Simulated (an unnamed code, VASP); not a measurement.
## AlP: VASP beside the unnamed code

Aim: how closely do two programs agree when they are given the same cell, functional and k mesh? The cell is taken from a series of runs on this material, whose earlier steps may have relaxed, scaled, displaced or heated it; both programs get it as it stands.

Program: the unnamed code. Level of theory: plane waves, with VASP 6.6.1 beside it; PBE. Results are calculated unless marked as measured.

**1. Set-up**

Symmetry: F-43m, No. 216, cubic system. Conventional cell: a = 5.470 Å, b = 5.470 Å, c = 5.470 Å, α = 90.00°, β = 90.00°, γ = 90.00°. Al has 4 P at 2.37 Å nearest. P has 4 Al at 2.37 Å nearest. Farther neighbours are not listed.

**2. VASP: zone-centre phonons, PBE**

Second derivatives magnify differences that forces hide, and they need a tight electronic threshold.

Lines of VASP's logs that name or quote its potential files are left out.

The input, INCAR:

```
SYSTEM = AlP
PREC = Accurate
ENCUT = 500
EDIFF = 1E-08
NELM = 120
ISMEAR = 0
SIGMA = 0.01
LREAL = .FALSE.
ALGO = Normal
GGA = PE
NBANDS = 10
LORBIT = 11
LWAVE = .FALSE.
LCHARG = .FALSE.
ISIF = 2
IBRION = 8
LEPSILON = .TRUE.
LASPH = .TRUE.
GGA_COMPAT = .FALSE.
EFERMI = MIDGAP
KPAR = 2
```

The input, POSCAR:

```
AlP
1.0
    0.0000000000      2.7350975938      2.7350975938
    2.7350975938      0.0000000000      2.7350975938
    2.7350975938      2.7350975938      0.0000000000
Al P
1 1
Direct
    0.0000000000      0.0000000000      0.0000000000
    0.7500000000      0.7500000000      0.7500000000
```

The input, KPOINTS:

```
Automatic mesh
0
Gamma
12 12 12
0 0 0
```

The projector-augmented-wave data sets are Al and P (PBE family, release 64).

On the command line:

```console
> mpirun -np 2 vasp_std
```

Numbers of over 12 decimals in the logs are rounded to 6 here.

What it wrote:

```text
[banner, memory and clock lines left out]
running    2 mpi-ranks, on    1 nodes
 distrk:  each k-point on    1 cores,    2 groups
 distr:  one band on    1 cores,    1 groups

 POSCAR found type information on POSCAR AlP
 POSCAR found :  2 types and       2 ions
 LDA part: xc-table for (Slater+PW92), standard interpolation
 POSCAR, INCAR and KPOINTS ok, starting setup
 FFT: planning ... GRIDC
 FFT: planning ... GRID_SOFT
 FFT: planning ... GRID
 WAVECAR not read
 entering main loop
       N       E                     dE             d eps       ncg     rms          rms(c)
DAV:   1     0.118385343350E+02    0.11839E+02   -0.30844E+03  1448   0.588E+02
DAV:   2    -0.987995164759E+01   -0.21718E+02   -0.20933E+02  1844   0.927E+01
DAV:   3    -0.107154142729E+02   -0.83546E+00   -0.83354E+00  1864   0.184E+01
DAV:   4    -0.107214170361E+02   -0.60028E-02   -0.60020E-02  1718   0.180E+00
DAV:   5    -0.107215203624E+02   -0.10333E-03   -0.10333E-03  1808   0.231E-01    0.449E+00
DAV:   6    -0.104154446921E+02    0.30608E+00   -0.64703E-01  1592   0.320E+00    0.286E+00
DAV:   7    -0.103730257535E+02    0.42419E-01   -0.22269E-01  1734   0.206E+00    0.144E+00
DAV:   8    -0.103734165383E+02   -0.39078E-03   -0.15471E-02  1584   0.654E-01    0.228E-01
DAV:   9    -0.103733512561E+02    0.65282E-04   -0.70077E-04  1612   0.158E-01    0.945E-02
DAV:  10    -0.103735146327E+02   -0.16338E-03   -0.25769E-04  1592   0.922E-02    0.135E-02
DAV:  11    -0.103735163485E+02   -0.17157E-05   -0.29149E-05  1916   0.247E-02    0.103E-02
DAV:  12    -0.103735169528E+02   -0.60428E-06   -0.13446E-06  1606   0.762E-03    0.504E-03
DAV:  13    -0.103735173228E+02   -0.37009E-06   -0.69547E-07  1602   0.410E-03    0.213E-03
DAV:  14    -0.103735172760E+02    0.46789E-07   -0.23783E-08  1674   0.881E-04    0.135E-03
DAV:  15    -0.103735172538E+02    0.22253E-07   -0.44103E-09   862   0.350E-04    0.396E-04
DAV:  16    -0.103735172474E+02    0.64126E-08   -0.92641E-10   764   0.171E-04
   1 F= -.10373517E+02 E0= -.10373517E+02  d E =0.000000E+00
 Linear response reoptimize wavefunctions to high precision
DAV:   1    -0.103735172472E+02    0.20293E-09   -0.11398E-10   944   0.684E-05
DAV:   2    -0.103735172472E+02   -0.17792E-10   -0.13953E-11   742   0.277E-05
 Linear response G [H, r] |phi>, progress :
  Direction:   1
       N       E                     dE             d eps       ncg     rms
RMM:   1    -0.438551925204E+02   -0.43855E+02   -0.29123E+01  3704   0.441E+01
RMM:   2    -0.321968739176E+02    0.11658E+02   -0.52780E+00  2396   0.123E+01
RMM:   3    -0.320929842279E+02    0.10389E+00   -0.29771E-01  2421   0.213E+00
RMM:   4    -0.320759137450E+02    0.17070E-01   -0.19354E-02  2516   0.346E-01
RMM:   5    -0.320746316947E+02    0.12821E-02   -0.40400E-03  2520   0.641E-02
RMM:   6    -0.320742905123E+02    0.34118E-03   -0.52495E-04  2589   0.140E-02
RMM:   7    -0.320742491894E+02    0.41323E-04   -0.10582E-04  2574   0.316E-03
RMM:   8    -0.320742396889E+02    0.95005E-05   -0.98914E-06  2714   0.801E-04
RMM:   9    -0.320742391106E+02    0.57827E-06   -0.20892E-06  2424   0.213E-04
RMM:  10    -0.320742385744E+02    0.53627E-06   -0.20611E-06  1718   0.683E-05
RMM:  11    -0.320742385738E+02    0.55583E-09   -0.14419E-07  1348   0.379E-05
RMM:  12    -0.320742385738E+02    0.83844E-12   -0.51296E-09  1080   0.346E-05
 Linear response G [H, r] |phi>, progress :
  Direction:   2
       N       E                     dE             d eps       ncg     rms
RMM:   1    -0.432267548404E+02   -0.43227E+02   -0.52357E+01  3669   0.426E+01
RMM:   2    -0.334730303526E+02    0.97537E+01   -0.42973E+00  2383   0.114E+01
RMM:   3    -0.333912681033E+02    0.81762E-01   -0.26700E-01  2409   0.190E+00
RMM:   4    -0.333746429945E+02    0.16625E-01   -0.18903E-02  2507   0.316E-01
RMM:   5    -0.333733639057E+02    0.12791E-02   -0.40137E-03  2519   0.592E-02
RMM:   6    -0.333730233328E+02    0.34057E-03   -0.52111E-04  2597   0.128E-02
RMM:   7    -0.333729809870E+02    0.42346E-04   -0.91878E-05  2596   0.291E-03
RMM:   8    -0.333729671412E+02    0.13846E-04    0.50475E-05  2720   0.723E-04
RMM:   9    -0.333729709680E+02   -0.38268E-05    0.17309E-05  2377   0.195E-04
RMM:  10    -0.333729717169E+02   -0.74892E-06   -0.80128E-07  1687   0.637E-05
RMM:  11    -0.333729717126E+02    0.42974E-08   -0.32628E-07  1337   0.382E-05
RMM:  12    -0.333729717126E+02    0.31761E-11   -0.22436E-07  1092   0.354E-05
RMM:  13    -0.333729717126E+02   -0.17344E-10    0.25725E-07   884   0.354E-05
RMM:  14    -0.333729717126E+02    0.13820E-10    0.16888E-07   742   0.353E-05
 Linear response G [H, r] |phi>, progress :
  Direction:   3
       N       E                     dE             d eps       ncg     rms
RMM:   1    -0.246360901914E+02   -0.24636E+02    0.13927E+02  3540   0.421E+01
RMM:   2    -0.208350537486E+02    0.38010E+01   -0.38612E+00  2355   0.111E+01
RMM:   3    -0.207939725148E+02    0.41081E-01   -0.12813E-01  2365   0.208E+00
[...]
RMM:  12    -0.207929841134E+02   -0.65270E-10    0.65196E-07   990   0.373E-05
RMM:  13    -0.207929841132E+02    0.11785E-09   -0.22836E-07   771   0.372E-05
RMM:  14    -0.207929841132E+02   -0.12285E-10    0.34139E-07   673   0.372E-05
RMM:  15    -0.207929841133E+02   -0.21529E-10    0.16969E-07   612   0.372E-05
[...]
RMM:   6    -0.883601584044E+00   -0.14554E-03   -0.43752E-05  9594   0.351E-02    0.392E-02
RMM:   7    -0.884829512730E+00   -0.12279E-02   -0.28366E-05  9093   0.324E-02    0.590E-03
RMM:   8    -0.884860388654E+00   -0.30876E-04   -0.10707E-06  9887   0.420E-03    0.840E-04
RMM:   9    -0.884910862127E+00   -0.50473E-04   -0.13428E-07  9326   0.249E-03    0.115E-03
RMM:  10    -0.884906079739E+00    0.47824E-05    0.58730E-08 10042   0.481E-04    0.362E-04
RMM:  11    -0.884903973793E+00    0.21059E-05    0.13622E-07  9301   0.204E-04    0.545E-05
RMM:  12    -0.884905524045E+00   -0.15503E-05    0.10734E-07  7248   0.494E-05    0.553E-06
 change of polarisation eV/A/(eV/A) component  1 :     1.610     0.416     0.252
 dielectric tensor                  component  1 :     8.121     1.839     1.116
 Linear response to external field, progress :
  Direction:   2
       N       E                     dE             d eps       ncg     rms          rms(c)
RMM:   1    -0.849488045818E+00   -0.84949E+00   -0.34112E+00 12862   0.329E+00
RMM:   2    -0.877513056359E+00   -0.28025E-01   -0.12761E-02  9157   0.665E-01    0.144E+00
RMM:   3    -0.829012033613E+00    0.48501E-01   -0.42769E-02  9064   0.932E-01    0.763E-01
RMM:   4    -0.858338077431E+00   -0.29326E-01   -0.28557E-02  9201   0.804E-01    0.229E-01
RMM:   5    -0.883456704115E+00   -0.25119E-01   -0.13343E-03  9077   0.237E-01    0.591E-02
RMM:   6    -0.883601731228E+00   -0.14503E-03   -0.43802E-05  9597   0.351E-02    0.392E-02
RMM:   7    -0.884829548555E+00   -0.12278E-02   -0.28350E-05  9088   0.324E-02    0.590E-03
RMM:   8    -0.884860473334E+00   -0.30925E-04   -0.10720E-06  9886   0.420E-03    0.840E-04
RMM:   9    -0.884910963432E+00   -0.50490E-04   -0.15009E-07  9314   0.249E-03    0.115E-03
RMM:  10    -0.884906172447E+00    0.47910E-05   -0.26623E-08 10046   0.481E-04    0.362E-04
RMM:  11    -0.884904082847E+00    0.20896E-05   -0.43107E-08  9295   0.204E-04    0.552E-05
RMM:  12    -0.884905633084E+00   -0.15502E-05    0.12564E-08  7237   0.494E-05    0.553E-06
 change of polarisation eV/A/(eV/A) component  2 :     0.325     1.610     0.281
 dielectric tensor                  component  2 :     1.438     8.121     1.244
 Linear response to external field, progress :
  Direction:   3
       N       E                     dE             d eps       ncg     rms          rms(c)
RMM:   1    -0.849477049954E+00   -0.84948E+00   -0.34111E+00 12859   0.329E+00
RMM:   2    -0.877512977976E+00   -0.28036E-01   -0.12768E-02  9160   0.665E-01    0.144E+00
RMM:   3    -0.829011962770E+00    0.48501E-01   -0.42769E-02  9064   0.932E-01    0.763E-01
RMM:   4    -0.858338045730E+00   -0.29326E-01   -0.28557E-02  9201   0.804E-01    0.229E-01
RMM:   5    -0.883456631796E+00   -0.25119E-01   -0.13343E-03  9079   0.237E-01    0.591E-02
RMM:   6    -0.883601727013E+00   -0.14510E-03   -0.43806E-05  9596   0.351E-02    0.392E-02
RMM:   7    -0.884829553916E+00   -0.12278E-02   -0.28348E-05  9094   0.324E-02    0.590E-03
RMM:   8    -0.884860477258E+00   -0.30923E-04   -0.10697E-06  9883   0.420E-03    0.839E-04
RMM:   9    -0.884910963140E+00   -0.50486E-04   -0.13264E-07  9320   0.249E-03    0.115E-03
RMM:  10    -0.884906172109E+00    0.47910E-05    0.54098E-08 10042   0.481E-04    0.362E-04
RMM:  11    -0.884904083260E+00    0.20888E-05    0.11495E-07  9333   0.204E-04    0.552E-05
RMM:  12    -0.884905633298E+00   -0.15500E-05    0.14146E-07  7192   0.494E-05    0.552E-06
 change of polarisation eV/A/(eV/A) component  3 :     0.276     0.392     1.610
 dielectric tensor                  component  3 :     1.219     1.735     8.121
 Linear response DOF=           2
 Linear response progress:
  Degree of freedom:   1/  2
       N       E                     dE             d eps       ncg     rms          rms(c)
RMM:   1    -0.713960458166E-02   -0.71396E-02   -0.69983E-04 13637   0.577E-01
RMM:   2    -0.594418122867E-02    0.11954E-02   -0.54080E-04  8694   0.140E-01    0.650E-02
RMM:   3    -0.587099865268E-02    0.73183E-04   -0.51365E-05  9146   0.347E-02    0.394E-02
RMM:   4    -0.584564327783E-02    0.25355E-04   -0.52703E-05  8666   0.335E-02    0.616E-03
RMM:   5    -0.582690018231E-02    0.18743E-04   -0.38502E-06  9249   0.858E-03    0.108E-03
RMM:   6    -0.582215822152E-02    0.47420E-05   -0.61618E-07  9433   0.181E-03    0.568E-04
RMM:   7    -0.581994245613E-02    0.22158E-05   -0.54993E-07  9273   0.762E-04    0.130E-04
RMM:   8    -0.581967695689E-02    0.26550E-06    0.38442E-08  9490   0.216E-04    0.400E-05
RMM:   9    -0.581970010142E-02   -0.23145E-07   -0.16967E-08  9560   0.677E-05    0.100E-05
RMM:  10    -0.581967935181E-02    0.20750E-07   -0.38274E-10  9785   0.168E-05    0.432E-06
RMM:  11    -0.581967715059E-02    0.22012E-08   -0.28892E-09  9742   0.506E-06    0.733E-07
 first order change of Fermi-energy   0.91830E+00
 force on displaced ion       1 direction 1 : -10.101   0.000   0.000
 Born effective charge ion    1 direction 1 :   2.232   0.000   0.000
 Linear response progress:
  Degree of freedom:   2/  2
       N       E                     dE             d eps       ncg     rms          rms(c)
RMM:   1    -0.498374700886E-01   -0.49837E-01    0.43823E-02 13092   0.147E+00
RMM:   2    -0.487885634196E-01    0.10489E-02   -0.12235E-03  8670   0.213E-01    0.113E-01
RMM:   3    -0.490965656150E-01   -0.30800E-03   -0.16270E-04  8949   0.583E-02    0.609E-02
RMM:   4    -0.496321174713E-01   -0.53555E-03   -0.10193E-04  8942   0.461E-02    0.147E-02
RMM:   5    -0.496503198505E-01   -0.18202E-04   -0.72080E-06  9306   0.145E-02    0.637E-03
RMM:   6    -0.496498723775E-01    0.44747E-06   -0.14057E-07  9584   0.182E-03    0.545E-03
RMM:   7    -0.496509501659E-01   -0.10778E-05   -0.27487E-07  9168   0.160E-03    0.412E-04
RMM:   8    -0.496502986404E-01    0.65153E-06   -0.36663E-08  9668   0.200E-04    0.193E-04
RMM:   9    -0.496500223639E-01    0.27628E-06    0.10690E-08  9350   0.115E-04    0.639E-05
RMM:  10    -0.496501521026E-01   -0.12974E-06    0.27781E-09  9973   0.173E-05    0.114E-05
RMM:  11    -0.496501719835E-01   -0.19881E-07   -0.11221E-09  9656   0.770E-06    0.171E-06
RMM:  12    -0.496501713703E-01    0.61318E-09    0.10543E-08  9199   0.189E-06    0.168E-06
 first order change of Fermi-energy  -0.91804E+00
 force on displaced ion       2 direction 1 : -10.103   0.000   0.000
 Born effective charge ion    2 direction 1 :  -2.233   0.000   0.000
 Born effective charges drift removed
 Linear response finished
```

OUTCAR, selected parts (step 2):

```text
ion  position               nearest neighbor table
   1  0.000  0.000  0.000-   2 2.37   2 2.37   2 2.37   2 2.37
   2  0.750  0.750  0.750-   1 2.37   1 2.37   1 2.37   1 2.37

  LATTYP: Found a face centered cubic cell.
 ALAT       =     5.4701951876

 Subroutine GETGRP returns: Found 24 space group operations
 (whereof 24 operations were pure point group operations)

The static configuration has the point symmetry T_d .

 Found     72 irreducible k-points:

   k-points           NKPTS =     72   k-points in BZ     NKDIM =     72   number of bands    NBANDS=     10

   dimension x,y,z NGX =    28 NGY =   28 NGZ =   28
   dimension x,y,z NGXF=    56 NGYF=   56 NGZF=   56

   ENCUT  =  500.0 eV  36.75 Ry    6.06 a.u.   7.05  7.05  7.05*2*pi/ulx,y,z

   NELECT =       8.0000    total number of electrons

 k-points in reciprocal lattice and weights: Automatic mesh
   0.00000000  0.00000000  0.00000000       0.001
   0.08333333  0.00000000  0.00000000       0.005
   0.16666667  0.00000000  0.00000000       0.005
   0.25000000  0.00000000  0.00000000       0.005
   0.33333333  0.00000000  0.00000000       0.005
   0.41666667  0.00000000  0.00000000       0.005
   0.50000000  0.00000000  0.00000000       0.002
   0.08333333  0.08333333  0.00000000       0.003
   0.16666667  0.08333333  0.00000000       0.014
[...]
-0.33333333  0.50000000  0.16666667       0.007
  -0.25000000  0.50000000  0.25000000       0.003

 average (electrostatic) potential at core
       1 -75.1075       2 -82.6230

  Total        0.4257246      0.4257246      0.4257246      0.0000000      0.0000000     -0.0000000
  in kB       16.6682813     16.6682813     16.6682813      0.0000000      0.0000000     -0.0000000
  external PRESSURE =      16.6682813 kB  Pullay stress =       0.0000000 kB

  energy-cutoff  :      500.00
  volume of cell :       40.92
      direct lattice vectors                 reciprocal lattice vectors
     0.000000000  2.735097594  2.735097594    -0.182808833  0.182808833  0.182808833
     2.735097594  0.000000000  2.735097594     0.182808833 -0.182808833  0.182808833
     2.735097594  2.735097594  0.000000000     0.182808833  0.182808833 -0.182808833

 POSITION                                       TOTAL-FORCE (eV/Angst)
 -----------------------------------------------------------------------------------
      0.00000      0.00000      0.00000         0.000000      0.000000      0.000000
      4.10265      4.10265      4.10265        -0.000000     -0.000000     -0.000000
 -----------------------------------------------------------------------------------
    total drift:                                0.000000      0.000000     -0.000000

 MACROSCOPIC STATIC DIELECTRIC TENSOR (including local field effects in DFT)
 ------------------------------------------------------
           8.121462    -0.000000     0.000000
           0.000000     8.121462    -0.000000
           0.000000     0.000000     8.121462
 ------------------------------------------------------

 PIEZOELECTRIC TENSOR (including local field effects)  for field in x, y, z        (C/m^2)
          XX          YY          ZZ          XY          YZ          ZX
  --------------------------------------------------------------------------------
  x     0.00000    -0.00000     0.00000     0.00000     0.68256    -0.00000
  y     0.00000     0.00000     0.00000    -0.00000     0.00000     0.68256
  z     0.00000    -0.00000     0.00000     0.68256     0.00000    -0.00000

 BORN EFFECTIVE CHARGES (including local field effects) (in |e|, cummulative output)
 ---------------------------------------------------------------------------------
 ion    1
    1     2.23358     0.00000    -0.00000
    2     0.00000     2.23358     0.00000
    3     0.00000     0.00000     2.23358
 ion    2
    1    -2.23358     0.00000     0.00000
    2     0.00000    -2.23358     0.00000
    3    -0.00000    -0.00000    -2.23358

 Eigenvectors and eigenvalues of the dynamical matrix
 ----------------------------------------------------

   1 f  =   13.084896 THz    82.214826 2PiTHz  436.465150 cm-1    54.114757 meV
             X         Y         Z           dx          dy          dz
      0.000000  0.000000  0.000000     0.731041   -0.000000    0.000000
      4.102646  4.102646  4.102646    -0.682333    0.000000    0.000000

   2 f  =   13.084896 THz    82.214826 2PiTHz  436.465150 cm-1    54.114757 meV
             X         Y         Z           dx          dy          dz
      0.000000  0.000000  0.000000    -0.000000   -0.731041   -0.000000
      4.102646  4.102646  4.102646     0.000000    0.682333    0.000000

   3 f  =   13.084896 THz    82.214826 2PiTHz  436.465150 cm-1    54.114757 meV
             X         Y         Z           dx          dy          dz
      0.000000  0.000000  0.000000    -0.000000   -0.000000    0.731041
      4.102646  4.102646  4.102646     0.000000   -0.000000   -0.682333

   4 f/i=    0.000363 THz     0.002283 2PiTHz    0.012121 cm-1     0.001503 meV
             X         Y         Z           dx          dy          dz
      0.000000  0.000000  0.000000     0.178937    0.631811   -0.185405
      4.102646  4.102646  4.102646     0.191710    0.676913   -0.198640

   5 f/i=    0.000363 THz     0.002283 2PiTHz    0.012121 cm-1     0.001503 meV
             X         Y         Z           dx          dy          dz
      0.000000  0.000000  0.000000     0.044612    0.180055    0.656634
      4.102646  4.102646  4.102646     0.047796    0.192908    0.703508

   6 f/i=    0.000363 THz     0.002283 2PiTHz    0.012121 cm-1     0.001503 meV
             X         Y         Z           dx          dy          dz
      0.000000  0.000000  0.000000    -0.656940    0.184319   -0.005909
      4.102646  4.102646  4.102646    -0.703835    0.197477   -0.006331

 MACROSCOPIC STATIC DIELECTRIC TENSOR IONIC CONTRIBUTION
 ------------------------------------------------------
           2.183818     0.000000    -0.000000
           0.000000     2.183818     0.000000
          -0.000000     0.000000     2.183818
 ------------------------------------------------------

 ELASTIC MODULI CONTR FROM IONIC RELAXATION (kBar)
 Direction    XX          YY          ZZ          XY          YZ          ZX
 --------------------------------------------------------------------------------
 XX          -0.0000      0.0000      0.0000     -0.0000      0.0000     -0.0000
 YY           0.0000     -0.0000      0.0000     -0.0000     -0.0000      0.0000
 ZZ           0.0000      0.0000     -0.0000      0.0000     -0.0000     -0.0000
 XY          -0.0000     -0.0000      0.0000   -261.8227      0.0000      0.0000
 YZ           0.0000     -0.0000     -0.0000      0.0000   -261.8227      0.0000
 ZX          -0.0000      0.0000     -0.0000      0.0000      0.0000   -261.8227
 --------------------------------------------------------------------------------

 PIEZOELECTRIC TENSOR IONIC CONTR  for field in x, y, z        (C/m^2)
          XX          YY          ZZ          XY          YZ          ZX
  --------------------------------------------------------------------------------
  x     0.00000    -0.00000    -0.00000     0.00000    -0.71152     0.00000
  y    -0.00000     0.00000    -0.00000     0.00000     0.00000    -0.71152
  z    -0.00000    -0.00000     0.00000    -0.71152    -0.00000    -0.00000
```

[end of part 1 of 2]

[Lines on the potential files, build, host, timing and source positions are cut from VASP's logs without a mark.]

[Logs are printed without paths, hosts, clocks, repeated set-up lines and the standing remarks that a program may print on its own settings, such as how far it seeks lower states.]

[Hosts, paths, dates, database ids (printed as entryN), source tags and the programs' standing remarks are cut or masked in the printed files.]

[VASP runs that did not converge can be left out without a line of their own.]
